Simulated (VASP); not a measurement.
## PbF2: pressure against volume, fitted and tested on a withheld row

The database entry behind the starting cell differs from later determinations by our own check (about 0.2 % short), so it need not match the best structure at ambient conditions.

System: PbF2, 4 Pb and 8 F in the cell, space group Pnma. From the study “A VASP study of PbF2 (PBEsol): structure first, properties next”.

Method: PBEsol; plane waves and PAW (Pb_d, F) (VASP 6.6.1). Settings shared by all rows: PAW datasets (Pb_d, F), PAW release PBE 64, 4×7×4 k-mesh, ENCUT 520 eV, ISMEAR 0, SIGMA 0.05 eV. Spin-orbit coupling is left out, and with elements this heavy it would split and shift bands near the edges, and it can change the kind of a small gap. No search among competing phases was made, and a listed structure need not be the one stable at ambient conditions. All values are for a static lattice at zero temperature.

Each row is one run; the cell is scaled evenly and the fractional positions agree within 0.0002.

Results; the value marked ? is withheld:

| volume (Å³/atom) | pressure (GPa) |
| --- | --- |
| 14.778 | 5.97 |
| 15.092 | 3.74 |
| 15.407 | 1.74 |
| 15.721 | ? |
| 16.036 | -1.58 |
| 16.35 | -3.00 |
| 16.664 | -4.24 |

Q: Fit the rows given and predict the pressure at volume = 15.721 Å³/atom.

**Law.** The bulk modulus is B = −dP/d ln V, and it changes with volume, so the pressure is fitted as a parabola in u = ln(V/15.721). In symbols, P = c0 + c1 u + c2 u², with pressure in GPa.

**Fit.** Least squares on 6 rows gives c0 = -0.018225, c1 = -84.0579 and c2 = 202.497.

| volume (Å³/atom) | u | computed | fit | computed − fit |
| --- | --- | --- | --- | --- |
| 14.778 | -0.061858 | 5.97 | 5.956 | 0.014 |
| 15.092 | -0.040833 | 3.74 | 3.752 | -0.012 |
| 15.407 | -0.020175 | 1.74 | 1.760 | -0.020 |
| 16.036 | 0.019839 | -1.58 | -1.606 | 0.026 |
| 16.35 | 0.03923 | -3.00 | -3.004 | 0.004 |
| 16.664 | 0.058253 | -4.24 | -4.228 | -0.012 |

At V = 15.721, where u = 0, the slope gives B = −dP/d ln V = 84.1 GPa. The fit crosses zero pressure at u = -2.2e-4, V = 15.72 Å³/atom.

Shape and fractional positions are held, so this modulus can lie above that of a cell free to relax.

**Prediction.** At volume = 15.721 Å³/atom, u = 0, so the law predicts -0.018 GPa. The computed value is -0.01 GPa, 0.008 above the prediction. The row lies between fitted rows, so this is an interpolation. The miss is smaller than the rms residual of the fit, 0.016.

Measured cost of this study's runs, whether or not they are used above (VASP, SCF, PBEsol, PbF2, 12 atoms, k-mesh 4×7×4, cutoff 520 eV): 7 runs, 47 to 69 s each, on 8 MPI ranks of Intel Xeon 6975P-C (Granite Rapids), shared host.

[Hosts, paths, dates, database ids (printed as entryN), source tags and the programs' standing remarks are cut or masked in the printed files.]

[A measured line is paired with the nearest computed mode of its activity, which favours agreement.]

[In band tables of VASP the shares of atoms and orbitals are scaled to a sum of 1 inside the atoms' spheres.]
